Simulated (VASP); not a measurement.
# LaYSbAs: structure and properties in VASP

Wanted: the relaxed cell of LaYSbAs and its properties. The steps: rough relaxation of the start cell, full relaxation (SCAN), single point with fields (SCAN), bands along the symmetry lines (SCAN), density of states (SCAN), volume scan with SCAN, fit for SCAN and bands along the symmetry lines (SCAN + SOC). The cell is invented: it takes the structure of COD entry 1527913, LaAs (space group 225 there), with some of its atoms replaced by other elements, volume scaled by an estimate. It may not be a known or stable phase.

Program: VASP 6.6.1. Level of theory: SCAN; plane waves and PAW (La, Sb, Y_sv, As). Results are calculated unless marked as measured.

**1. The structure**

Before any relaxation, the start is as follows. It takes space group R3m (No. 160, trigonal). Conventional cell: a = 4.383 Å, b = 4.383 Å, c = 21.471 Å, α = 90.00°, β = 90.00°, γ = 120.00°. Nearest to La lie 3 Sb at 3.10 Å and 3 As at 3.10 Å. Sb has 3 Y at 3.10 Å and 3 La at 3.10 Å nearest. Nearest to Y lie 3 Sb at 3.10 Å and 3 As at 3.10 Å. Nearest to As lie 3 La at 3.10 Å and 3 Y at 3.10 Å. It derives from LaAs. it takes the structure of COD entry 1527913, LaAs (space group 225 there), with some of its atoms replaced by other elements, volume scaled by an estimate. Farther neighbours are not listed.

**2. Rough relaxation of the start cell**

The start is only an estimate, so a cheap relaxation brings it near a minimum before any careful run. SCAN adds the kinetic-energy density; it is numerically more delicate than r2SCAN.

Contents of INCAR:

```
SYSTEM = LaYSbAs
PREC = Normal
ENCUT = 400
EDIFF = 1E-05
NELM = 60
ISMEAR = -1
SIGMA = 0.05
LREAL = .FALSE.
ALGO = Normal
METAGGA = SCAN
LASPH = .TRUE.
NBANDS = 22
LORBIT = 11
LWAVE = .FALSE.
LCHARG = .FALSE.
KPAR = 2
IBRION = 2
NSW = 40
ISIF = 3
EDIFFG = -0.04
```

Contents of POSCAR:

```
LaYSbAs
1.0
    2.1913700000      1.2651880000      7.1569850000
   -2.1913700000      1.2651880000      7.1569850000
    0.0000000000     -2.5303760000      7.1569850000
La Sb Y As
1 1 1 1
Direct
    0.2500000000      0.2500000000      0.2500000000
    0.0000000000      0.0000000000      0.0000000000
    0.7500000000      0.7500000000      0.7500000000
    0.5000000000      0.5000000000      0.5000000000
```

Contents of KPOINTS:

```
Automatic mesh
0
Gamma
5 5 5
0 0 0
```

PAW data sets: La, Sb, Y_sv and As (PBE family, release 64).

Run with:

```sh
> mpirun -np 2 vasp_std
```

Then come: full relaxation (SCAN); single point with fields (SCAN); bands along the symmetry lines (SCAN); density of states (SCAN); volume scan with SCAN, volume scale 0.94; volume scan with SCAN, volume scale 0.96; volume scan with SCAN, volume scale 0.98; volume scan with SCAN, volume scale 1; volume scan with SCAN, volume scale 1.02; volume scan with SCAN, volume scale 1.04; volume scan with SCAN, volume scale 1.06; the series together; fit for SCAN; bands along the symmetry lines (SCAN + SOC).

What does the calculation give for the relaxed volume?

With SCAN, LaYSbAs relaxes to 29.52 Å³/atom in space group R3m (held by the symmetry of the run), comes out as a metal and has a bulk modulus of 65.1 GPa at fixed shape and positions, an upper bound. Not obtained: bands along the symmetry lines (SCAN + SOC), because the run hit its time limit. Bands along the symmetry lines (SCAN): Of the bands kept, 4 cross the Fermi level on this path.

- relaxed volume: 29.52 Å³/atom
- band gap: none, a metal
- bulk modulus from the fit: 65.1 GPa
- volume from the fit: 29.6 Å³/atom

Spin-orbit coupling is left out, and with elements this heavy it would split and shift bands near the Fermi level. The k-sampling is coarse for a metal, so the Fermi level, pressures and the shape of the cell carry errors. No search among competing phases was made. All values are for a static lattice at zero temperature.

Wall times in the study that this comes from, which may hold more runs than are used here (VASP, LaYSbAs, 4 atoms, cutoff 400 eV), all on 2 MPI ranks of Intel Xeon 6975P-C (Granite Rapids), shared host:

| run | level | k-mesh | runs | wall time |
| --- | --- | --- | --- | --- |
| cell relaxation | SCAN | 5×5×5 | 1 | 6.2 min |
| cell relaxation | SCAN | 6×6×6 | 1 | 9.4 min |
| SCF | SCAN | 6×6×6 | 8 | 2.7 to 4.1 min each |
| SCF and bands | SCAN | 6×6×6 | 1 | 14 min |
| SCF and DOS | SCAN | 9×9×9 | 1 | 13 min |
| SCF and bands (stopped at its time limit) | SCAN, spin-orbit | 5×5×5 | 1 | 12 min |

[Lines on the potential files, build, host, timing and source positions are cut from VASP's logs without a mark.]

[Logs are printed without paths, hosts, clocks, repeated set-up lines and the standing remarks that a program may print on its own settings, such as how far it seeks lower states.]

[Hosts, paths, dates, database ids (printed as entryN), source tags and the programs' standing remarks are cut or masked in the printed files.]

[A measured line is paired with the nearest computed mode of its activity, which favours agreement.]

[In band tables of VASP the shares of atoms and orbitals are scaled to a sum of 1 inside the atoms' spheres.]
